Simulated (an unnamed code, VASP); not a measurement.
**Mg in two plane-wave programs**

One calculation is typed for both programs; each brings its own data sets. How far apart do they land? The cell is taken from a series of runs on this material, whose earlier steps may have relaxed, scaled, displaced or heated it; both programs get it as it stands.

Calculated with the unnamed code; plane waves, with VASP 6.6.1 beside it; PBEsol.

**1. Starting point**

It takes space group P6/mmm (No. 191, hexagonal). The conventional cell has a = 5.067 Å, b = 5.067 Å, c = 3.072 Å, α = 90.00°, β = 90.00°, γ = 120.00°. Mg has 11 Mg at 2.93 to 3.30 Å nearest. Nearest to Mg lie 14 Mg at 3.07 to 3.30 Å.

Coordinates:

```
Mg
1.0
     5.06697    0.00000    0.00000
    -2.53349    4.38813    0.00000
     0.00000    0.00000    3.07223
Mg
3
Direct
  0.33333 0.66667 0.00000
  0.00000 0.00000 0.50000
  0.66667 0.33333 0.00000
```

**2. VASP: relaxation of cell and atoms, PBEsol, pair 1**

The relaxed volume is the usual yardstick between codes: in a stiff, nearly cubic crystal its relative difference is about their pressure difference at one cell divided by the bulk modulus.

Lines of VASP's logs that name or quote its potential files are left out.

INCAR reads:

```
SYSTEM = Mg
PREC = Accurate
ENCUT = 600
EDIFF = 1E-07
NELM = 120
ISMEAR = 1
SIGMA = 0.15
LREAL = .FALSE.
ALGO = Normal
GGA = PS
NBANDS = 9
LORBIT = 11
LWAVE = .FALSE.
LCHARG = .FALSE.
ISIF = 3
IBRION = 2
NSW = 80
EDIFFG = -0.005
LASPH = .TRUE.
GGA_COMPAT = .FALSE.
NELMIN = 4
KPAR = 2
```

POSCAR reads:

```
Mg
1.0
    5.0669740000      0.0000000000      0.0000000000
   -2.5334870000      4.3881280000      0.0000000000
    0.0000000000      0.0000000000      3.0722270000
Mg
3
Direct
    0.3333334472      0.6666666667      0.0000000000
    0.0000001139      0.0000000000      0.5000000000
    0.6666667806      0.3333333333      0.0000000000
```

KPOINTS reads:

```
Automatic mesh
0
Gamma
9 9 12
0 0 0
```

Potentials, in the order of the species: Mg (PBE family, release 64).

Launch:

```
$ mpirun -np 2 vasp_std
```

Numbers of over 12 decimals in the logs are rounded to 6 here.

Log:

```text
[banner, memory and clock lines left out]
running    2 mpi-ranks, on    1 nodes
 distrk:  each k-point on    1 cores,    2 groups
 distr:  one band on    1 cores,    1 groups

 POSCAR found type information on POSCAR Mg
 POSCAR found :  1 types and       3 ions
|                                                                             |
|               ----> ADVICE to this user running VASP <----                  |
|                                                                             |
|     You enforced a specific xc type in the INCAR file but a different       |
|     [... a line on the potential file left out ...]
|     I HOPE YOU KNOW WHAT YOU ARE DOING!                                     |
|                                                                             |

 LDA part: xc-table for (Slater+PW92), standard interpolation
 POSCAR, INCAR and KPOINTS ok, starting setup
 FFT: planning ... GRIDC
 FFT: planning ... GRID_SOFT
 FFT: planning ... GRID
 WAVECAR not read
 entering main loop
       N       E                     dE             d eps       ncg     rms          rms(c)
DAV:   1     0.124249515234E+01    0.12425E+01   -0.20641E+03  1512   0.536E+02
DAV:   2    -0.493481875218E+01   -0.61773E+01   -0.59480E+01  1985   0.418E+01
DAV:   3    -0.503349020929E+01   -0.98671E-01   -0.98339E-01  1989   0.509E+00
DAV:   4    -0.503393915143E+01   -0.44894E-03   -0.44890E-03  1892   0.329E-01
DAV:   5    -0.503394200371E+01   -0.28523E-05   -0.28525E-05  1914   0.262E-02    0.117E+00
DAV:   6    -0.501537118286E+01    0.18571E-01   -0.11980E-03  1756   0.253E-01    0.747E-01
DAV:   7    -0.499915388952E+01    0.16217E-01   -0.49116E-03  1618   0.468E-01    0.390E-02
DAV:   8    -0.499915404376E+01   -0.15424E-06   -0.82454E-05  1890   0.472E-02    0.787E-03
DAV:   9    -0.499915239239E+01    0.16514E-05   -0.24185E-06  1835   0.957E-03    0.301E-03
DAV:  10    -0.499915303534E+01   -0.64295E-06   -0.63218E-07  1820   0.283E-03    0.224E-04
DAV:  11    -0.499915300763E+01    0.27709E-07   -0.15547E-08   943   0.824E-04
   1 F= -.49991530E+01 E0= -.49996418E+01  d E =-.499915E+01
 curvature:   0.00 expect dE= 0.000E+00 dE for cont linesearch  0.000E+00
 trial: gam= 0.00000 g(F)=  0.375E-44 g(S)=  0.188E-04 ort = 0.000E+00 (trialstep = 0.100E+01)
 search vector abs. value=  0.188E-04
 bond charge predicted
       N       E                     dE             d eps       ncg     rms          rms(c)
DAV:   1    -0.499916505110E+01   -0.12016E-04   -0.50167E-05  1705   0.372E-02    0.238E-03
DAV:   2    -0.499916508162E+01   -0.30520E-07   -0.26890E-07  1714   0.351E-03    0.151E-03
DAV:   3    -0.499916521571E+01   -0.13408E-06   -0.48350E-08   915   0.101E-03    0.958E-05
DAV:   4    -0.499916521102E+01    0.46831E-08   -0.30327E-09   847   0.318E-04
   2 F= -.49991652E+01 E0= -.49996581E+01  d E =-.122034E-04
 trial-energy change:   -0.000012  1 .order   -0.000012   -0.000019   -0.000005
 step:   1.3569(harm=  1.3569)  dis= 0.00000  next Energy=    -4.999166 (dE=-0.128E-04)
 reached required accuracy - stopping structural energy minimisation
```

Parts of OUTCAR (step 2):

```text
ion  position               nearest neighbor table
   1  0.333  0.667  0.000-   3 2.93   3 2.93   3 2.93   2 3.30   2 3.30   2 3.30   2 3.30   2 3.30
                             2 3.30
   2  0.000  0.000  0.500-   1 3.30   1 3.30   3 3.30   3 3.30   1 3.30   1 3.30   3 3.30   3 3.30
                             3 3.30   3 3.30   1 3.30   1 3.30
   3  0.667  0.333  0.000-   1 2.93   1 2.93   1 2.93   2 3.30   2 3.30   2 3.30   2 3.30   2 3.30
                             2 3.30

  LATTYP: Found a hexagonal cell.
 ALAT       =     5.0669740000
 C/A-ratio  =     0.6063238138

 Subroutine GETGRP returns: Found 24 space group operations
 (whereof 24 operations were pure point group operations)

The static configuration has the point symmetry D_6h.

 Found     84 irreducible k-points:

   k-points           NKPTS =     84   k-points in BZ     NKDIM =     84   number of bands    NBANDS=      9

   dimension x,y,z NGX =    40 NGY =   40 NGZ =   28
   dimension x,y,z NGXF=    80 NGYF=   80 NGZF=   56

   ENCUT  =  600.0 eV  44.10 Ry    6.64 a.u.  10.12 10.12  6.14*2*pi/ulx,y,z

   NELECT =       6.0000    total number of electrons

 k-points in reciprocal lattice and weights: Automatic mesh
   0.00000000  0.00000000  0.00000000       0.001
   0.11111111 -0.00000000  0.00000000       0.006
   0.22222222 -0.00000000  0.00000000       0.006
   0.33333333  0.00000000  0.00000000       0.006
   0.44444444 -0.00000000  0.00000000       0.006
   0.11111111  0.11111111  0.00000000       0.006
   0.22222222  0.11111111  0.00000000       0.012
   0.33333333  0.11111111  0.00000000       0.012
   0.44444444  0.11111111  0.00000000       0.006
[...]
0.33333333  0.22222222  0.50000000       0.012
   0.33333333  0.33333333  0.50000000       0.002

 average (electrostatic) potential at core
       1 -38.8888       2 -38.9192       3 -38.8888

 E-fermi :   2.7220

 k-point     1 :       0.0000    0.0000    0.0000
  band No.  band energies     occupation
      1      -4.3296      2.00000
      2       2.8739     -0.05276
      3       2.8739     -0.05276
      4       2.9288     -0.06505
      5       2.9288     -0.06505
      6       4.0255     -0.00000
    ...

 k-point     2 :       0.1111   -0.0000    0.0000
  band No.  band energies     occupation
      1      -4.2327      2.00000
      2       1.6368      2.00000
      3       2.1942      2.00001
      4       2.7781      0.41369
      5       3.7869     -0.00000
      6       4.6902     -0.00000
      7       5.1404     -0.00000
      8      10.7888      0.00000
    ...

 k-point     3 :       0.2222   -0.0000    0.0000
  band No.  band energies     occupation
      1      -3.9429      2.00000
      2       0.2933      2.00000
      3       1.6654      2.00000
      4       2.2749      2.00021
      5       4.8509     -0.00000
      6       5.7298      0.00000
      7       6.9271      0.00000
      8      11.0279      0.00000
      9      11.3908      0.00000

  Total       -0.0046119     -0.0046119     -0.0062591      0.0000000      0.0000000      0.0000000
  in kB       -0.1082726     -0.1082725     -0.1469437      0.0000000      0.0000000      0.0000000
  external PRESSURE =      -0.1211629 kB  Pullay stress =       0.0000000 kB

  energy-cutoff  :      600.00
  volume of cell :       68.24
      direct lattice vectors                 reciprocal lattice vectors
     5.065424229  0.000000000  0.000000000     0.197416831  0.113978666 -0.000000000
    -2.532712115  4.386785859 -0.000000000    -0.000000000  0.227957332 -0.000000000
    -0.000000000  0.000000000  3.071183677    -0.000000000  0.000000000  0.325607357

 POSITION                                       TOTAL-FORCE (eV/Angst)
 -----------------------------------------------------------------------------------
      0.00000      2.92452     -0.00000        -0.000000      0.000000     -0.000000
     -2.53271      4.38679      1.53559         0.000000     -0.000000      0.000000
      2.53271      1.46226      3.07118         0.000000     -0.000000     -0.000000
 -----------------------------------------------------------------------------------
    total drift:                                0.000014      0.000000      0.000000

  FREE ENERGIE OF THE ION-ELECTRON SYSTEM (eV)
  ---------------------------------------------------
  free  energy   TOTEN  =        -4.9991652110 eV

  energy  without entropy=       -5.0006438296  energy(sigma->0) =       -4.99965808

 reached required accuracy - stopping structural energy minimisation

 total charge
# of ion       s       p       d       tot
------------------------------------------
    1        0.220   0.127   0.012   0.359
    2        0.199   0.123   0.013   0.335
    3        0.220   0.127   0.012   0.359
--------------------------------------------------
tot          0.638   0.377   0.037   1.052

[... 3 further parts left out ...]
```

The run keeps the 24 symmetry operations of its start, so it cannot find a distortion of lower symmetry.

**3. The unnamed code: relaxation of cell and atoms, PBEsol, pair 1**

The unnamed code runs on its default PAW (the set named soft_2) files.

The same cell, functional, mesh and smearing now go to the unnamed code, which takes its cutoff from its data sets.

input.yaml reads:

```yaml
crystal:
  lattice:
    - [5.0669738722, 0.0, 0.0]
    - [-2.5334869361, 4.3881280936, 0.0]
    - [0.0, 0.0, 3.0722273197]
  atoms:
    - { symbol: Mg, position: [0.3333333333, 0.6666666667, 0.0] }
    - { symbol: Mg, position: [0.0, 0.0, 0.5] }
    - { symbol: Mg, position: [0.6666666667, 0.3333333333, 0.0] }
kpoints:
  mp_grid: { grid: [9, 9, 12] }
hamiltonian:
  xc: pbesol
scf:
  occupations: { method: methfessel_paxton, width: 0.15 }
output:
  forces: true
  stress: true
  eigenvalues: true
relax:
  adjacent_minimum: "off"
  f_tol: 0.001
  max_steps: 60
  cell: { stress_tol: 0.01 }
```

Launch:

```
$ dft run input.yaml --threads 4 --pin off --max-ram 7168MiB --backend cpu --events-out ev --progress --plain --runs-dir out
```

Log:

```text
Engine: dft, aarch64-unknown-linux-gnu
Pseudopotentials: kind: paw
Pseudopotential: Mg, paw, valence charge 10, recommended cutoff 420 eV (normal), Mg.paw
Functional definition: PBEsol
  exchange = pbesol_x
  correlation = pbesol_c
Crystal: 3 atoms, lattice volume = 68.310 Å³
Basis set: ecut = 420 eV, 1325 PW (Γ), exchange–correlation on 72×72×48 points (8 copies of the dense FFT grid, shifted against one another)
Bands: 19, of which v1, the nominal top of the filled ones, is band 15 counted from 1 (14 counted from 0)
Symmetry: 24 space group operations
Space group: P6/mmm (ITA 191), of the structure as read, at distance tolerance 4.1e-5 Å
k-points: 84 of 972
Non-local potential: Mg, projectors of the file, l = 0: 3, l = 1: 2, l = 2: 1
PAW form: soft (Blöchl's): semilocal exchange-correlation on the pseudo side does not see the compensation charge
PAW frozen core: Mg, regenerated for the run's functional, and the local potential with it (the file was generated under x = pbe(κ = 0.804, μ = 0.219515), c = pbe(β = 0.066725))
PAW one-centre angular grid: Mg, 110 points (default); XC on 64 Gauss nodes
Initial density: superposition of atomic densities (neutral atoms: chi_scale 0, normalization atom), corrected by the library's trained network
Initial wavefunctions: pseudopotential atomic-orbital guess
Functional: x = pbesol(κ = 0.804, μ = 0.123457), c = pbesol(β = 0.046)
SCF iter   1: F=—  HF=-5735.984551 eV  |F-HF|=—  |Δ(HF+E_count)|=         —  Δρ=2.09e-3  dr2=1.96e-3  ethr=1.77e-3  ⟨swp⟩=5.0  Hψ=6793  notcnv=0
preconditioner: auto → none  [metal: Δε(μ)=0.055 eV  Ē_g=5.648 eV  σ=0.150 eV  W_gap=0.30  n_scr=8 (ndim 8)  ℏωp=11.0 eV  f_vac=0.000  D(μ)=1.08/eV (n_scr^D=6)  sad-step TF]
SCF iter   2: F=—  HF=-5735.982251 eV  |F-HF|=—  |Δ(HF+E_count)|=   2.30e-3  S|Δr|=    0.00e0  Δρ=1.03e-3  dr2=6.81e-4  ethr=6.55e-6  ⟨swp⟩=2.6  Hψ=3570  notcnv=0
SCF iter   3: F=—  HF=-5735.982007 eV  |F-HF|=—  |Δ(HF+E_count)|=   2.44e-4  S|Δr|=    0.00e0  Δρ=1.56e-4  dr2=1.42e-5  ethr=2.27e-6  ⟨swp⟩=2.0  Hψ=2617  notcnv=0
SCF iter   4: F=—  HF=-5735.982010 eV  |F-HF|=—  |Δ(HF+E_count)|=   3.45e-6  S|Δr|=    0.00e0  Δρ=4.22e-5  dr2=1.74e-6  ethr=4.72e-8  ⟨swp⟩=2.0  Hψ=2837  notcnv=0
SCF iter   5: F=-5735.982009 eV  HF=-5735.982009 eV  |F-HF|=3.02e-8  |Δ(HF+E_count)|=   5.82e-7  S|Δr|=    0.00e0  Δρ=8.50e-6  dr2=4.06e-8  ethr=3.33e-10  ⟨swp⟩=4.1  Hψ=8174  notcnv=0
SCF 1 converged in 5 iterations: F = -5735.982009 eV  dr2 = 4.06e-8
  greatest PAW one-centre occupation: 1.000 electrons in one spin orbital (limit 2), on the Mg atom at site 2 (counted from 0), in its partial waves of l = 0
relax step   1: F+E_penalty+E_count = -5735.98200938 eV  Δ(F+E_penalty+E_count) = +0.000e0 eV  max|allowed force component| = 4.048e-18 eV/Å  Δτ_max = 0.0000 Å  P = +0.002 GPa  Ω = 68.310 Å³  (5 SCF iters, dr2 threshold 1.00e-7 eV, accepted)
Initial density: handed on by an earlier stage of this run
Initial wavefunctions: pseudopotential atomic-orbital guess (no wavefunctions were taken with the density)
iter 1 solved again at ethr=2.89e-8 eV; its pass at ethr=3.10e-3 eV (dr2=8.66e-6 eV) is discarded
SCF iter   1: F=—  HF=-5735.982003 eV  |F-HF|=—  |Δ(HF+E_count)|=         —  Δρ=8.60e-6  dr2=4.00e-8  ethr=2.89e-8  ⟨swp⟩=3.4  Hψ=11363  notcnv=0
preconditioner: auto → none  [metal: Δε(μ)=0.054 eV  Ē_g=5.648 eV  σ=0.150 eV  W_gap=0.30  n_scr=8 (ndim 8)  ℏωp=11.0 eV  f_vac=0.000  D(μ)=1.09/eV (n_scr^D=6)]
SCF iter   2: F=—  HF=-5735.982009 eV  |F-HF|=—  |Δ(HF+E_count)|=   6.08e-6  S|Δr|=    0.00e0  Δρ=2.57e-6  dr2=2.46e-9  ethr=1.33e-10  ⟨swp⟩=2.0  Hψ=2767  notcnv=0
SCF iter   3: F=—  HF=-5735.982009 eV  |F-HF|=—  |Δ(HF+E_count)|=   1.23e-9  S|Δr|=    0.00e0  Δρ=8.23e-7  dr2=3.24e-10  ethr=8.19e-12  ⟨swp⟩=2.8  Hψ=3004  notcnv=0
SCF iter   4: F=—  HF=-5735.982009 eV  |F-HF|=—  |Δ(HF+E_count)|=  2.86e-10  S|Δr|=    0.00e0  Δρ=1.24e-7  dr2=1.02e-11  ethr=1.08e-12  ⟨swp⟩=1.6  Hψ=1773  notcnv=0
SCF iter   5: F=-5735.982009 eV  HF=-5735.982009 eV  |F-HF|=1.82e-12  |Δ(HF+E_count)|=  6.37e-12  S|Δr|=    0.00e0  Δρ=8.15e-9  dr2=2.69e-14  ethr=1.00e-12  ⟨swp⟩=5.0  Hψ=6003  notcnv=0
SCF 2 converged in 5 iterations: F = -5735.982009 eV  dr2 = 2.69e-14
relax step   2: F+E_penalty+E_count = -5735.98200939 eV  Δ(F+E_penalty+E_count) = -1.651e-8 eV  max|allowed force component| = 4.626e-18 eV/Å  Δτ_max = 0.0000 Å  P = +0.002 GPa  Ω = 68.310 Å³  stress off target by 2.48e-3 GPa  SCF on the basis re-selected at this cell (its energy is not comparable with the rows above)  (5 SCF iters)
basis re-selected at this cell: Δ(F+E_penalty+E_count) = -1.651e-8 eV, ΔP = -0.000 GPa vs the last step (what re-selecting the basis moved, of the pressure what is left beyond the Pulay correction that the steps carried, after the strain that the cell walked since its last selection, with what the two solves' SCF thresholds leave and, on support functions, any second-order correction that the steps lacked; it is no m [...]
SCF converged after 5 iterations
Stability not checked: this state was not tested for a lower state beside it, because cold or Methfessel-Paxton smearing, or corrected tetrahedra, fill the levels in a way that the test cannot read (fill_not_monotonic; see scf.lower_state_search)
Free energy (F): -5735.982009 eV
Harris-Foulkes:  -5735.982009 eV  (|F-HF|=1.82e-12)
Internal energy: -5735.983444 eV  (E = F + TS)
E sigma→0 (E₀):  -5735.982368 eV
Entropy (-TS):   0.001435 eV (0.478 meV/atom)
Fermi energy:    5.755160 eV
--- Per-component energies (eV) ---
  E_band       = -1067.305835
  E_kinetic    = 224.741818
  E_local      = -4857.583980  (includes V_loc(G=0)·N_el)
  E_nonlocal   = 289.246025
  E_hartree    = 1733.285964
  E_xc         = -84.409892
  E_vxc        = -109.437410  (∫ρ·V_xc dr)
  E_paw        = -843.913826  (= ΣΔE_a)
  E_vpaw       = -80.844203  (= ΣTr[D̂ρ^β])
  E_aug_tail   = -0.000006  (compensation charges beyond the density's cutoff)
  E_ewald      = -2197.526134
  E_core_change = 0.176587  (= ΣΔE_core)
  E_smearing   = 0.001435  (= −TS)
  E_closure    = -0.000000  (closes the sum)
  Σ components = -5735.982009   (vs F -5735.982009, Δ=0.00e0)
--- Forces (eV/Å), atoms counted from 1 ---
  atom   1  Mg     0.00000000     0.00000000     0.00000000
  atom   2  Mg     0.00000000     0.00000000     0.00000000
  atom   3  Mg     0.00000000    -0.00000000     0.00000000
  max |Σ_I F_I| component: 1.16e-18 eV/Å
--- Stress (GPa, compression-positive) ---
        0.001762       0.000000       0.000000
        0.000000       0.001762       0.000000
        0.000000       0.000000       0.002476
  P = ⅓ Tr σ = 0.0020 GPa (0.020 kbar)
--- Band table (eV; the first three rows and the last of 84) ---
  k-point 0: bands = [... 11 lower, -36.9163, -1.2915, 5.9104, 5.9104, 5.9658, 5.9658, 7.0511, 7.1114]
  k-point 1: bands = [... 11 lower, -36.9163, -1.1803, 6.0116, 6.0116, 6.0672, 6.0672, 7.1367, 7.2161]
  k-point 2: bands = [... 11 lower, -36.9162, -0.8475, 6.3149, 6.3149, 6.3712, 6.3712, 7.3275, 7.5248]
  k-point 83: bands = [... 11 lower, -36.9130, 4.6188, 5.0189, 5.0189, 5.2055, 5.2055, 5.7083, 11.4309]
--- Relaxed structure (1 steps of the walk, 1 accepted, 1 SCFs on fresh bases) ---
  F+E_penalty+E_count = -5735.98200939 eV   max|allowed force component| = 4.626e-18 eV/Å   (the final SCF, on the basis selected at the relaxed cell)
  cell:  # Å, volume = 68.3095 Å³
    - [5.066974, 0.0, 0.0]
    - [-2.533487, 4.388128, 0.0]
    - [0.0, 0.0, 3.0722273197]
  atoms:
    - { symbol: Mg, position: [0.333333, 0.666667, 0.0] }
    - { symbol: Mg, position: [0.0, 0.0, 0.500000] }
    - { symbol: Mg, position: [0.666667, 0.333333, 0.0] }
```

Wall time 2.4 s (4 threads of Arm Neoverse V2, shared host).

**4. Differences**

Known differences besides the potentials themselves: the data sets hold 30 valence electrons in the unnamed code (on its default PAW (the set named soft_2) files) and 6 in VASP; the cutoff is 420 eV in the unnamed code and 600 eV in VASP; the unnamed code makes its cores anew for this functional, VASP keeps those of its PBE data sets; the unnamed code adds a Pulay correction to the stress that steers its cell, VASP none. Total energies have different zeros and are not compared.

Compared:

| quantity | unnamed code | VASP | difference |
| --- | --- | --- | --- |
| volume (Å³) | 68.31 | 68.24 | +0.10 % |
| edge a after relaxation, in the typed setting (Å) | 5.067 | 5.065 | +0.03 % |
| edge c after relaxation, in the typed setting (Å) | 3.072 | 3.071 | +0.03 % |

**5. The unnamed code: relaxation of cell and atoms, PBEsol, pair 2**

The relaxed volume is the usual yardstick between codes: in a stiff, nearly cubic crystal its relative difference is about their pressure difference at one cell divided by the bulk modulus. This pair takes another cell of the material, with 2 atoms against 3 for the pair before.

The cell is taken from a series of runs on this material, whose earlier steps may have relaxed, scaled, displaced or heated it; both programs get it as it stands.

input.yaml, the sections that differ from step 3:

```yaml
crystal:
  lattice:
    - [3.1745866925, 0.0, 0.0]
    - [-1.5872933463, 2.7492727222, 0.0]
    - [0.0, 0.0, 5.152355517]
  atoms:
    - { symbol: Mg, position: [0.6666666667, 0.3333333333, 0.25] }
    - { symbol: Mg, position: [0.3333333333, 0.6666666667, 0.75] }
kpoints:
  mp_grid: { grid: [15, 15, 8] }
# hamiltonian, scf, output, relax: as in step 3
```

Log:

```text
[...]
Crystal: 2 atoms, lattice volume = 44.969 Å³
Basis set: ecut = 420 eV, 881 PW (Γ), exchange–correlation on 48×48×72 points (8 copies of the dense FFT grid, shifted against one another)
Bands: 14, of which v1, the nominal top of the filled ones, is band 10 counted from 1 (9 counted from 0)
Symmetry: 24 space group operations
[...]
k-points: 135 of 1800
[...]
k-point 134: bands = [... 6 lower, -36.7816, -36.7816, 5.9361, 5.9361, 6.4162, 6.4162, 7.3210, 7.3210]
--- Relaxed structure (4 steps of the walk, 4 accepted, 1 SCFs on fresh bases) ---
[...]
cell:  # Å, volume = 45.0032 Å³
    - [3.190055, 2.9008275590583093e-11, 0.0]
    - [-1.595027, 2.762668, 0.0]
    - [0.0, 0.0, 5.106423]
  atoms:
    - { symbol: Mg, position: [0.666667, 0.333333, 0.250000] }
    - { symbol: Mg, position: [0.333333, 0.666667, 0.750000] }
[key lines of the parts left out:]
SCF converged after 5 iterations
Free energy (F): -3824.102155 eV
Fermi energy:    5.768857 eV
P = ⅓ Tr σ = -0.0067 GPa (-0.067 kbar)
```

Run time: 3.7 s. Hardware: 4 threads of Arm Neoverse V2, shared host.

(Continued in part 2 of 2.)

[Lines on the potential files, build, host, timing and source positions are cut from VASP's logs without a mark.]

[Logs are printed without paths, hosts, clocks, repeated set-up lines and the standing remarks that a program may print on its own settings, such as how far it seeks lower states.]

[Hosts, paths, dates, database ids (printed as entryN), source tags and the programs' standing remarks are cut or masked in the printed files.]

[VASP runs that did not converge can be left out without a line of their own.]
